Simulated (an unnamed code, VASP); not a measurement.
# Cross-check of CrTeSe between VASP and the unnamed code

One calculation is typed for both programs; each brings its own data sets. How far apart do they land? The cell is taken from a series of runs on this material, whose earlier steps may have relaxed, scaled, displaced or heated it; both programs get it as it stands. Other levels of theory on this material are compared in a session of their own.

Program: the unnamed code. Level of theory: plane waves, with VASP 6.6.1 beside it; LDA. Results are calculated unless marked as measured.

### Step 1. The structure

The cell holds 3 atoms: 1 Te, 1 Se and 1 Cr. Cell: a = 3.576 Å, b = 3.576 Å, c = 29.707 Å, α = 90.0°, β = 90.0°, γ = 120.0°. As first built, before any earlier steps moved the atoms or strained the cell (in the runner's words): the Te of the upper face replaced by Se in a single layer of CrTe2. Vacuum lies along c.

### Step 2. The unnamed code: single point, LDA

The unnamed code runs on its default PAW (the set named soft_2) files.

With cell and atoms fixed, the geometry can't cause a difference; cores, projectors, grids and the points listed under the comparison can.

input.yaml reads:

```yaml
crystal:
  lattice:
    - [3.5763355693, 2.8e-09, 0.0]
    - [-1.788167787, 3.097197454, 0.0]
    - [0.0, 0.0, 29.7069190161]
  atoms:
    - { symbol: Te, position: [0.0, 0.0, 0.2653815271] }
    - { symbol: Se, position: [0.6666666667, 0.3333333333, 0.3712056445] }
    - { symbol: Cr, position: [0.3333333333, 0.6666666667, 0.32649323], spin: 3.0 }
  periodic: [true, true, false]
magnetization:
  spin_polarized: true
kpoints:
  mp_grid: { grid: [11, 11, 1] }
scf:
  occupations: { method: fermi_dirac, width: 0.05 }
hamiltonian:
  xc: lda
  pseudopotentials: { kind: paw }
output:
  optics:
    e_range: [0, 10]
    de: 0.05
    sigma: 0.15
    drude_damping: 0.1
    nscf_kmesh: { grid: [21, 21, 1] }
    bands: { spectra_wanted_up_to: 10 }
```

Started as:

```
> dft run input.yaml --threads 4 --pin off --max-ram 8192MiB --backend cpu --events-out ev --progress --plain --runs-dir out
```

Numbers of over 12 decimals in the logs are rounded to 6 here.

Output:

```text
Engine: dft, x86_64-unknown-linux-gnu
Pseudopotentials: kind: paw
Pseudopotential: Te, paw, valence charge 16, recommended cutoff 420 eV (normal), Te.paw
Pseudopotential: Se, paw, valence charge 16, recommended cutoff 420 eV (normal), Se.paw
Pseudopotential: Cr, paw, valence charge 14, recommended cutoff 420 eV (normal), Cr.paw
Functional definition: SPW92
  exchange = slater_x
  correlation = pw_c
Crystal: 3 atoms, lattice volume = 329.052 Å³
Basis set: ecut = 420 eV, 6309 PW (Γ)
Bands: 30, of which v1, the nominal top of the filled ones, is band 23 counted from 1 (22 counted from 0)
Symmetry: 6 space group operations
Space group: P3m1 (ITA 156), of the structure as read, at distance tolerance 6.9e-5 Å
Magnetic group: BNS 156.49 (UNI 1279), of the structure as read, at distance tolerance 6.9e-5 Å
k-points: 16 of 121 (time reversal used)
Non-local potential: Te, projectors of the file, l = 0: 2, l = 1: 2, l = 2: 2, l = 3: 2
Non-local potential: Se, projectors of the file, l = 0: 2, l = 1: 2, l = 2: 3, l = 3: 1
Non-local potential: Cr, projectors of the file, l = 0: 3, l = 1: 2, l = 2: 3, l = 3: 1
PAW form: soft (Blöchl's): semilocal exchange-correlation on the pseudo side does not see the compensation charge
PAW frozen core: Te, regenerated for the run's functional, and the local potential with it (the file was generated under x = pbe(κ = 0.804, μ = 0.219515), c = pbe(β = 0.066725))
PAW frozen core: Se, regenerated for the run's functional, and the local potential with it (the file was generated under x = pbe(κ = 0.804, μ = 0.219515), c = pbe(β = 0.066725))
PAW frozen core: Cr, regenerated for the run's functional, and the local potential with it (the file was generated under x = pbe(κ = 0.804, μ = 0.219515), c = pbe(β = 0.066725))
PAW one-centre angular grid: Te, 590 points (default); XC on 64 Gauss nodes
PAW one-centre angular grid: Se, 590 points (default); XC on 64 Gauss nodes
PAW one-centre angular grid: Cr, 590 points (default); XC on 64 Gauss nodes
Initial density: superposition of atomic densities (neutral atoms: chi_scale 0, normalization atom)
Starting moments: Σ|m| = 3 μB on 1 of 3 sites
Initial wavefunctions: pseudopotential atomic-orbital guess
Functional: x = slater, c = lda
SCF iter   1: F=—  HF=-15535.236404 eV  |F-HF|=—  |Δ(HF+E_count)|=         —  Δρ=2.94e-2 (↑2.94e-2 ↓1.38e-2)  dr2=6.24e0  dr2_m=3.32e-1  M=2.128 μB ∫|m|=2.469 μB  β_m=0.30  ethr=3.10e-3  ⟨swp⟩=17.2  Hψ=7112  notcnv=0
Mixer restart at iter 1: flushing history
preconditioner: auto → LDOS  [metal: Δε(μ)=0.053 eV  Ē_g=8.485 eV  σ=0.050 eV  W_gap=0.26  n_scr=18 (ndim 8)  ℏωp=8.7 eV  f_vac=0.756  D(μ)=3.35/eV (n_scr^D=12)]
spin=Collinear: LDOS preconditioning applied to the charge; magnetization (m = ρ↑ − ρ↓) channel mixes plain (no charge-response kernel on spin).
SCF iter   2: F=—  HF=-15534.172932 eV  |F-HF|=—  |Δ(HF+E_count)|=    1.06e0  Δρ=1.28e-2 (↑1.28e-2 ↓1.06e-2)  dr2=2.10e0  dr2_m=5.68e-2  M=2.259 μB ∫|m|=2.710 μB  β_m=0.43  ethr=3.10e-3  ⟨swp⟩=3.5  Hψ=2157  notcnv=0  defer=46
SCF iter   3: F=—  HF=-15533.908897 eV  |F-HF|=—  |Δ(HF+E_count)|=   2.64e-1  Δρ=5.80e-3 (↑3.72e-3 ↓5.80e-3)  dr2=1.03e-1  dr2_m=5.57e-2  M=2.400 μB ∫|m|=2.985 μB  β_m=0.64  ethr=3.10e-3  ⟨swp⟩=3.0  Hψ=1491  notcnv=0  defer=46
SCF iter   4: F=—  HF=-15533.909027 eV  |F-HF|=—  |Δ(HF+E_count)|=         —  Δρ=1.39e-3 (↑1.39e-3 ↓1.34e-3)  dr2=9.65e-3  dr2_m=4.48e-3  M=2.399 μB ∫|m|=3.062 μB  β_m=0.64  ethr=2.23e-4  ⟨swp⟩=3.4  Hψ=1954  notcnv=0  defer=55
SCF iter   5: F=—  HF=-15533.908094 eV  |F-HF|=—  |Δ(HF+E_count)|=   9.33e-4  Δρ=3.09e-4 (↑2.22e-4 ↓3.09e-4)  dr2=8.72e-4  dr2_m=1.74e-4  M=2.395 μB ∫|m|=3.067 μB  β_m=0.70  ethr=2.10e-5  ⟨swp⟩=3.2  Hψ=1895  notcnv=0  defer=55
SCF iter   6: F=—  HF=-15533.908302 eV  |F-HF|=—  |Δ(HF+E_count)|=   2.08e-4  Δρ=1.16e-4 (↑1.16e-4 ↓7.59e-5)  dr2=8.33e-5  dr2_m=1.66e-5  M=2.396 μB ∫|m|=3.071 μB  β_m=0.69  ethr=1.90e-6  ⟨swp⟩=3.3  Hψ=1916  notcnv=0  defer=55
SCF iter   7: F=—  HF=-15533.908295 eV  |F-HF|=—  |Δ(HF+E_count)|=   7.26e-6  Δρ=2.36e-5 (↑1.94e-5 ↓2.36e-5)  dr2=1.22e-5  dr2_m=2.56e-7  M=2.395 μB ∫|m|=3.071 μB  β_m=0.64  ethr=1.81e-7  ⟨swp⟩=3.0  Hψ=1618  notcnv=0  defer=55
SCF iter   8: F=—  HF=-15533.908297 eV  |F-HF|=—  |Δ(HF+E_count)|=   2.06e-6  Δρ=5.76e-6 (↑4.45e-6 ↓5.76e-6)  dr2=1.88e-7  dr2_m=3.31e-8  M=2.395 μB ∫|m|=3.070 μB  β_m=0.69  ethr=2.65e-8  ⟨swp⟩=2.9  Hψ=1581  notcnv=0  defer=55
SCF iter   9: F=—  HF=-15533.908298 eV  |F-HF|=—  |Δ(HF+E_count)|=   1.09e-6  Δρ=1.53e-6 (↑1.26e-6 ↓1.53e-6)  dr2=2.18e-8  dr2_m=2.20e-9  M=2.395 μB ∫|m|=3.070 μB  β_m=0.73  ethr=4.09e-10  ⟨swp⟩=3.4  Hψ=2102  notcnv=0  defer=55
SCF iter  10: F=—  HF=-15533.908298 eV  |F-HF|=—  |Δ(HF+E_count)|=   7.81e-8  Δρ=4.85e-7 (↑4.85e-7 ↓2.22e-7)  dr2=8.22e-10  dr2_m=2.39e-10  M=2.395 μB ∫|m|=3.070 μB  β_m=0.77  ethr=4.73e-11  ⟨swp⟩=3.4  Hψ=1894  notcnv=0  defer=55
SCF iter  11: F=—  HF=-15533.908298 eV  |F-HF|=—  |Δ(HF+E_count)|=  9.08e-10  Δρ=1.41e-7 (↑1.41e-7 ↓7.34e-8)  dr2=1.57e-10  dr2_m=1.02e-11  M=2.395 μB ∫|m|=3.070 μB  β_m=0.72  ethr=1.79e-12  ⟨swp⟩=3.5  Hψ=2075  notcnv=0  defer=55
SCF iter  12: F=—  HF=-15533.908298 eV  |F-HF|=—  |Δ(HF+E_count)|=  1.86e-10  Δρ=6.26e-8 (↑6.26e-8 ↓2.08e-8)  dr2=1.30e-11  dr2_m=3.15e-12  M=2.395 μB ∫|m|=3.070 μB  β_m=0.80  ethr=1.00e-12  ⟨swp⟩=1.9  Hψ=1107  notcnv=0  defer=55
iter 13 did not close the SCF: its close was put off for the exchange–correlation potential of the local minority spin (scf_convergence_deferred on its scf_iter line)
SCF iter  13: F=-15533.908298 eV  HF=-15533.908298 eV  |F-HF|=2.36e-11  |Δ(HF+E_count)|=  1.27e-11  Δρ=2.77e-8 (↑2.77e-8 ↓1.29e-8)  dr2=5.86e-12  dr2_m=2.38e-13  M=2.395 μB ∫|m|=3.070 μB  β_m=0.73  ethr=1.00e-12  ⟨swp⟩=13.8  Hψ=4699  notcnv=0
SCF iter  14: F=-15533.908298 eV  HF=-15533.908298 eV  |F-HF|=8.00e-11  |Δ(HF+E_count)|=   4.65e-9  Δρ=6.32e-9 (↑6.32e-9 ↓3.57e-9)  dr2=2.93e-13  dr2_m=1.23e-14  M=2.395 μB ∫|m|=3.070 μB  ethr=1.00e-12  ⟨swp⟩=2.8  Hψ=2654  notcnv=0
SCF 1 converged in 14 iterations: F = -15533.908298 eV  dr2 = 2.93e-13
  greatest PAW one-centre occupation: 1.000 electrons in one spin orbital (limit 2), on the Cr atom at site 2 (counted from 0), in its partial waves of l = 0
NSCF: frozen V_eff on 48 k-points
WARN: output.optics: on 9 of the rows wanted, those up to 10.000 eV, the energy-loss function is not bounded in the bands left out, and is left empty along some axis. In full: what the bands over the 61 summed would add to eps1, eps2 and the energy-loss function is held between a lower and an upper bound (8 Lanczos steps). eps1, eps2 and their loss function (loss_summed_bands) are given on every row as the summed ban [...]
SCF converged after 14 iterations
Magnetization: 2.3948 μB (24.1974 up, 21.8026 down)
Absolute magnetization: 3.0646 μB (∫|ρ↑−ρ↓|, with the PAW one-centre terms)
Spin contamination: 0.1773 ħ² per cell (⟨S²⟩ above its minimum at these occupations)
Per-site moments (μB) at R_I (Å): [(-0.119667, 1.134129), (-0.099329, 1.012743), (2.421926, 1.012743)]
Free energy (F): -15533.908298 eV
Harris-Foulkes:  -15533.908298 eV  (|F-HF|=8.00e-11)
Internal energy: -15533.891257 eV  (E = F + TS)
E sigma→0 (E₀):  -15533.899778 eV
Entropy (-TS):   -0.017041 eV (-5.680 meV/atom)
Fermi energy:    -5.404987 eV
--- Per-component energies (eV) ---
  E_band       = -1562.581166
  E_kinetic    = 641.862651
  E_local      = -105689.479482  (includes V_loc(G=0)·N_el)
  E_nonlocal   = -807.291358
  E_hartree    = 52541.598236
  E_xc         = -364.117097
  E_vxc        = -378.643501  (∫ρ·V_xc dr)
  E_paw        = -7480.208264  (= ΣΔE_a)
  E_vpaw       = -412.225468  (= ΣTr[D̂ρ^β])
  E_aug_tail   = -0.000454  (compensation charges beyond the density's cutoff)
  E_ewald      = 45620.483363
  E_core_change = 3.261148  (= ΣΔE_core)
  E_smearing   = -0.017041  (= −TS)
  E_closure    = 0.000000  (closes the sum)
  Σ components = -15533.908298   (vs F -15533.908298, Δ=0.00e0)
--- Band table (eV; the first three rows and the last of 32) ---
  k-point 0 ↑: bands = [... 19 lower, -7.1531, -6.5153, -6.5153, -5.6295, -4.1635, -4.1635, -2.4460, -2.4460, ... 3 higher]
  k-point 1 ↑: bands = [... 19 lower, -6.9957, -6.6161, -6.5754, -5.7217, -4.5355, -4.2310, -3.0757, -2.5853, ... 3 higher]
  k-point 2 ↑: bands = [... 19 lower, -7.2697, -6.7729, -6.6934, -5.9325, -5.0409, -4.4771, -3.9174, -2.8309, ... 3 higher]
  k-point 15 ↓: bands = [... 19 lower, -8.1544, -7.2756, -7.1783, -3.9592, -3.7319, -3.6257, -2.9288, -2.2810, ... 3 higher]
  the weakly bound empty levels are not read free of the cell's end (no_gap_told)
```

It took 1.7 min on 4 threads of Intel Xeon 6975P-C (Granite Rapids), shared host; peak memory 2.9 GiB.

### Step 3. VASP: single point, LDA

The same cell, functional (in two slightly different forms), mesh and smearing now go to VASP, with its own data sets.

Lines of VASP's logs that name or quote its potential files are left out.

INCAR reads:

```
SYSTEM = CrTeSe
PREC = Accurate
ENCUT = 400
EDIFF = 1E-06
NELM = 200
ISMEAR = -1
SIGMA = 0.05
LREAL = .FALSE.
ALGO = Normal
GGA = CA
NBANDS = 21
ISPIN = 2
MAGMOM = -0.12 -0.1 2.42
LASPH = .TRUE.
LMAXMIX = 4
LORBIT = 11
LWAVE = .FALSE.
LCHARG = .FALSE.
ISIF = 2
LDIPOL = .TRUE.
IDIPOL = 3
DIPOL = 0.5 0.5 0.321
LVHAR = .TRUE.
GGA_COMPAT = .FALSE.
NELMDL = -8
KPAR = 2
```

POSCAR reads:

```
CrTeSe
1.0
    3.5763355693      0.0000000028      0.0000000000
   -1.7881677870      3.0971974540      0.0000000000
    0.0000000000      0.0000000000     29.7069190161
Te Se Cr
1 1 1
Direct
    0.0000000000      0.0000000000      0.2653815271
    0.6666666667      0.3333333333      0.3712056445
    0.3333333333      0.6666666667      0.3264932300
```

KPOINTS reads:

```
Automatic mesh
0
Gamma
11 11 1
0 0 0
```

PAW data sets: Te, Se and Cr_pv (LDA family, release 64).

Started as:

```
> mpirun -np 2 vasp_std
```

Output:

```text
[banner, memory and clock lines left out]
running    2 mpi-ranks, on    1 nodes
 distrk:  each k-point on    1 cores,    2 groups
 distr:  one band on    1 cores,    1 groups

 POSCAR found type information on POSCAR TeSeCr
 POSCAR found :  3 types and       3 ions
 LDA part: xc-table for (Slater(with rela. corr.)+CA(PZ))
 , standard interpolation
 POSCAR, INCAR and KPOINTS ok, starting setup
 FFT: planning ... GRIDC
 FFT: planning ... GRID_SOFT
 FFT: planning ... GRID
 WAVECAR not read
 entering main loop
       N       E                     dE             d eps       ncg     rms          rms(c)
DAV:   1     0.116927404240E+03    0.11693E+03   -0.92193E+03  1696   0.653E+02
DAV:   2    -0.100217333395E+02   -0.12695E+03   -0.12412E+03  1728   0.187E+02
DAV:   3    -0.204975375018E+02   -0.10476E+02   -0.10305E+02  1680   0.481E+01
DAV:   4    -0.208251794507E+02   -0.32764E+00   -0.32664E+00  1923   0.894E+00
DAV:   5    -0.208316563675E+02   -0.64769E-02   -0.64749E-02  2052   0.110E+00
DAV:   6    -0.208318441725E+02   -0.18781E-03   -0.18769E-03  2021   0.161E-01
DAV:   7    -0.208318489135E+02   -0.47411E-05   -0.47406E-05  2044   0.251E-02
DAV:   8    -0.208318490813E+02   -0.16778E-06   -0.16695E-06  1621   0.435E-03    0.146E+01
DAV:   9    -0.287844015939E+02   -0.79526E+01   -0.11890E+02  1577   0.547E+01    0.345E+01
DAV:  10    -0.188026975574E+02    0.99817E+01   -0.80479E+01  1591   0.583E+01    0.749E+00
DAV:  11    -0.189486898984E+02   -0.14599E+00   -0.22509E+00  1609   0.700E+00    0.451E+00
DAV:  12    -0.189054687856E+02    0.43221E-01   -0.43596E-01  1624   0.335E+00    0.219E+00
DAV:  13    -0.189152093270E+02   -0.97405E-02   -0.20357E-01  1752   0.200E+00    0.892E-01
DAV:  14    -0.189188531222E+02   -0.36438E-02   -0.19358E-02  1737   0.656E-01    0.487E-01
[...]
DAV:  26    -0.189287045348E+02   -0.61290E-04   -0.36138E-06  1431   0.693E-03    0.825E-03
DAV:  27    -0.189287722475E+02   -0.67713E-04   -0.12182E-05  1438   0.770E-03    0.426E-03
DAV:  28    -0.189287783210E+02   -0.60734E-05   -0.34952E-07  1348   0.331E-03    0.191E-03
DAV:  29    -0.189287841650E+02   -0.58441E-05   -0.14080E-07  1056   0.130E-03    0.939E-04
DAV:  30    -0.189287897123E+02   -0.55473E-05   -0.20655E-07  1149   0.127E-03    0.662E-04
DAV:  31    -0.189287919781E+02   -0.22659E-05   -0.46756E-08  1090   0.657E-04    0.532E-04
DAV:  32    -0.189287950978E+02   -0.31196E-05   -0.22156E-07  1111   0.104E-03    0.283E-04
DAV:  33    -0.189287958200E+02   -0.72218E-06   -0.35001E-08  1048   0.479E-04
   1 F= -.18928796E+02 E0= -.18919510E+02  d E =-.185721E-01  mag=     2.3601
```

Hardware: 2 MPI ranks of Intel Xeon Platinum 8259CL at 2.50GHz (Skylake/Cascade Lake), shared host.

(Continued in part 2 of 2.)

[Lines on the potential files, build, host, timing and source positions are cut from VASP's logs without a mark.]

[Logs are printed without paths, hosts, clocks, repeated set-up lines and the standing remarks that a program may print on its own settings, such as how far it seeks lower states.]

[Hosts, paths, dates, database ids (printed as entryN), source tags and the programs' standing remarks are cut or masked in the printed files.]

[VASP runs that did not converge can be left out without a line of their own.]
